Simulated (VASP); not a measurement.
# TaRu (Cmmm) in VASP: single point with PBEsol

Aim: the single point of TaRu with PBEsol.

All numbers are computed with VASP 6.6.1; they aren't measurements. Logs are shortened: lines on timing, memory, paths and dates and some standing lists are left out, and cuts for length are marked.

## Step 1: The cell of the first run

Symmetry: Cmmm, No. 65, orthorhombic system. Conventional cell: a = 3.308 Å, b = 4.683 Å, c = 4.162 Å, α = 90.00°, β = 90.00°, γ = 90.00°. Within 3.5 Å of Ta (site symmetry mmm) lie 8 Ru at 2.66 to 3.13 Å and 6 Ta at 2.87 to 3.31 Å. Within 3.5 Å of Ru (site symmetry mmm) lie 8 Ta at 2.66 to 3.13 Å and 6 Ru at 2.87 to 3.31 Å.

## Step 2: Single point, PBEsol

INCAR reads:

```
SYSTEM = TaRu
PREC = Accurate ; ENCUT = 520
EDIFF = 1E-7 ; ISMEAR = 0
SIGMA = 0.15 ; LREAL = .False.
LASPH = .True. ; NELM = 80
ALGO = Fast ; ISIF = 2
LWAVE = .False. ; LCHARG = .False.
GGA = PS ; NBANDS = 20
```

KPOINTS reads:

```
Automatic mesh
0
Gamma
  20 20 12
  0 0 0
```

POSCAR reads:

```
TaRu
1.0
    1.6541220000     -2.3416130000      0.0000000000
    1.6541220000      2.3416130000      0.0000000000
    0.0000000000      0.0000000000      4.1624230000
Ta Ru
1 1
Direct
    0.5000000000      0.5000000000      0.5000000000
    0.0000000000      0.0000000000      0.0000000000
```

Potentials or basis: VASP PAW PBE potentials, release 64 (Ta_pv, Ru_pv).

Run with:

```sh
$ cat potpaw_PBE.64/Ta_pv/POTCAR potpaw_PBE.64/Ru_pv/POTCAR > POTCAR
$ mpirun -np 1 vasp_std > vasp.out
```

OUTCAR:

```text
SYSTEM = TaRu
   PREC = Accurate
   ENCUT = 520
   EDIFF = 1E-7
   ISMEAR = 0
   LREAL = .False.
   LASPH = .True.
   NELM = 80
   ISIF = 2
   GGA = PS

 ion  position               nearest neighbor table
   1  0.500  0.500  0.500-   2 2.66   2 2.66   2 2.66   2 2.66   2 3.13   2 3.13   2 3.13   2 3.13

   2  0.000  0.000  0.000-   1 2.66   1 2.66   1 2.66   1 2.66   1 3.13   1 3.13   1 3.13   1 3.13

  LATTYP: Found a base centered orthorhombic cell.
 ALAT       =     3.3082440000
 B/A-ratio  =     1.4156229105
 C/A-ratio  =     1.2581970979

  Lattice vectors:

 A1 = (   1.6541220000,  -2.3416130000,   0.0000000000)
 A2 = (   1.6541220000,   2.3416130000,   0.0000000000)
 A3 = (   0.0000000000,   0.0000000000,   4.1624230000)

Analysis of symmetry for initial positions (statically):
=====================================================================
 Subroutine PRICEL returns:
 Original cell was already a primitive cell.

 Routine SETGRP: Setting up the symmetry group for a
 base centered orthorhombic supercell.

 Subroutine GETGRP returns: Found  8 space group operations
 (whereof  8 operations were pure point group operations)
 out of a pool of  8 trial point group operations.

The static configuration has the point symmetry D_2h.

Analysis of symmetry for dynamics (positions and initial velocities):
=====================================================================
 Subroutine PRICEL returns:
 Original cell was already a primitive cell.

 Routine SETGRP: Setting up the symmetry group for a
 base centered orthorhombic supercell.

 Subroutine GETGRP returns: Found  8 space group operations
 (whereof  8 operations were pure point group operations)
 out of a pool of  8 trial point group operations.

The dynamic configuration has the point symmetry D_2h.

 Subroutine INISYM returns: Found  8 space group operations
 (whereof  8 operations are pure point group operations),
 and found     1 'primitive' translations

----------------------------------------------------------------------------------------

                                     Primitive cell

  volume of cell :      32.2447

  direct lattice vectors                    reciprocal lattice vectors
     1.654122000 -2.341613000  0.000000000     0.302275165 -0.213528025  0.000000000
     1.654122000  2.341613000  0.000000000     0.302275165  0.213528025  0.000000000
[... 83 lines left out ...]
   ENCUT  =  520.0 eV  38.22 Ry    6.18 a.u.   5.33  5.33  7.74*2*pi/ulx,y,z
   NELM   =     80;   NELMIN=  2; NELMDL= -5     # of ELM steps
   EDIFF  = 0.1E-06   stopping-criterion for ELM
   LREAL  =      F    real-space projection
   EDIFFG = 0.1E-05   stopping-criterion for IOM
   NSW    =      0    number of steps for IOM
   IBRION =     -1    ionic relax: 0-MD 1-quasi-New 2-CG
   NFREE  =      0    steps in history (QN), initial steepest desc. (CG)
   ISIF   =      2    stress and relaxation
   ISYM   =      2    0-nonsym 1-usesym 2-fastsym
   POTIM  = 0.5000    time-step for ionic-motion
   TEBEG  =    0.0;   TEEND  =   0.0 temperature during run
   PSTRESS=    0.0 pullay stress
   NELECT =      25.0000    total number of electrons
   NUPDOWN=      -1.0000    fix difference up-down
   EMIN   =  10.00;   EMAX   =-10.00  energy-range for DOS
   EFERMI =   0.00;   METHOD = LEGACY
   ISMEAR =     0;   SIGMA  =   0.15  broadening in eV -4-tet -1-fermi 0-gaus
   EFERMI_NEDOS =   21; number of points for ismear=-14 and -15
   IALGO  =     68    algorithm
   IMIX   =      4    mixing-type and parameters
     AMIX     =   0.40;   BMIX     =  1.00
     AMIX_MAG =   1.60;   BMIX_MAG =  1.00
  volume/ion in A,a.u.               =      16.12       108.80
  Fermi-wavevector in a.u.,A,eV,Ry     =   1.503956  2.842065 30.774807  2.261884
  Thomas-Fermi vector in A             =   2.614999
   LORBIT       =      0    0 simple, 1 ext, 2 COOP (PROOUT), +10 PAW based schemes
   GGA     = PS    functional components
   LHFCALC =     F    Hartree Fock is set to
   AEXX    =    0.0000 exact exchange contribution
   IVDW    =     0    specifies the selected vdW correction
   LEPSILON=     F    determine dielectric tensor
   LRPA    =     F    only Hartree local field effects (RPA)
 non-spin polarized calculation
 RMM-DIIS sequential band-by-band and
 Gauss-broadening in eV      SIGMA  =   0.15
  energy-cutoff  :      520.00
  volume of cell :       32.24
 maximum number of plane-waves:       886
 NGX is ok and might be reduce to    24
   NGX = 11   NGY = 11   NGZ = 15

 number of electron      24.9999997 magnetization

 Free energy of the ion-electron system (eV)
  ---------------------------------------------------
  ext. energy  EPLUGINS =         0.00000000
  ---------------------------------------------------
  free energy    TOTEN  =       -22.92108761 eV

  energy without entropy =      -22.89511066  energy(sigma->0) =      -22.90809914

 E-fermi :   8.5584     XC(G=0): -13.2751

 val. band max:        8.5575380034   @ k =   0.4000   0.0500   0.0000
 cond. band min:       8.5605549814   @ k =   0.2500   0.1500   0.1667
 fundamental gap:      0.0030169780
 Fermi energy:         8.5583924072

 k-point     1 :       0.0000    0.0000    0.0000
  band No.  band energies     occupation
      1     -34.1988      2.00000
      2     -33.9691      2.00000
      3     -33.8040      2.00000
      4     -25.9139      2.00000
      5     -25.4856      2.00000
      6     -25.3402      2.00000
[... 541 lines left out ...]
     19      19.5874      0.00000
     20      20.0344      0.00000

 [... further k-points ...]

------------------------ aborting loop because EDIFF is reached ----------------------------------------

  FORCE on cell =-STRESS in cart. coord.  units (eV):
  Direction    XX          YY          ZZ          XY          YZ          ZX
  --------------------------------------------------------------------------------------
  -------------------------------------------------------------------------------------
  Total       -1.4672081     -1.9455183     -1.7622150      0.0000000      0.0000000      0.0000000
  in kB      -72.9026692    -96.6689564    -87.5609778      0.0000000      0.0000000      0.0000000
  external PRESSURE =     -85.7108678 kB  Pullay stress =       0.0000000 kB

 VOLUME and BASIS-vectors are now :
 -----------------------------------------------------------------------------
  energy-cutoff  :      520.00
  volume of cell :       32.24
      direct lattice vectors                 reciprocal lattice vectors
     1.654122000 -2.341613000  0.000000000     0.302275165 -0.213528025  0.000000000
     1.654122000  2.341613000  0.000000000     0.302275165  0.213528025  0.000000000
     0.000000000  0.000000000  4.162423000     0.000000000  0.000000000  0.240244684

 POSITION                                       TOTAL-FORCE (eV/Angst)
 -----------------------------------------------------------------------------------
      1.65412      0.00000      2.08121         0.000000      0.000000      0.000000
      0.00000      0.00000      0.00000         0.000000     -0.000000      0.000000
 -----------------------------------------------------------------------------------
    total drift:                                0.000000     -0.000000      0.000000

  FREE ENERGIE OF THE ION-ELECTRON SYSTEM (eV)
  ---------------------------------------------------
  free  energy   TOTEN  =       -22.9210876150 eV

  energy  without entropy=      -22.8951106564  energy(sigma->0) =      -22.90809914
```

Wall time 11 min (1 thread of Intel Xeon 8259CL, shared host); peak memory 0.57 GiB.

Results:

```
Free energy            : -22.9211 eV
Pressure               : -8.6 GPa
Band gap on the k mesh : zero (an odd number of electrons rules out a gap without spin polarisation)
```

Stress tensor (GPa, compression positive):
```
-7.29  0.00  0.00
 0.00 -9.67  0.00
 0.00  0.00 -8.76
```

Levels at points of the mesh, in eV from the Fermi level:
```tsv
k point	band 9	band 10	band 11	band 12	band 13	band 14	band 15	band 16	band 17	band 18
(0.00, 0.00, 0.00)	-3.64	-2.67	-1.61	-0.34	-0.32	0.98	2.45	3.52	3.70	6.01
(0.50, 0.00, 0.00)	-3.06	-2.65	-1.89	-1.53	-0.75	0.02	2.83	3.44	3.90	7.96
(0.50, 0.50, 0.00)	-5.09	-4.10	0.52	1.11	1.87	3.06	4.02	5.25	6.53	7.56
(0.00, 0.00, 0.50)	-3.01	-1.89	-1.35	-1.02	-0.71	-0.50	0.05	2.34	2.55	3.23
(0.50, 0.00, 0.50)	-3.42	-3.06	-0.29	0.57	0.88	1.20	2.32	3.64	4.00	6.17
(0.50, 0.50, 0.50)	-3.62	-2.95	-2.07	-1.11	0.14	1.16	1.72	6.42	6.80	7.54
```

Caveat: the cell stands under tension; the PAW data sets were made with another functional, which shifts forces and pressure a little; spin-orbit coupling is left out, which moves the levels of the heavy elements.
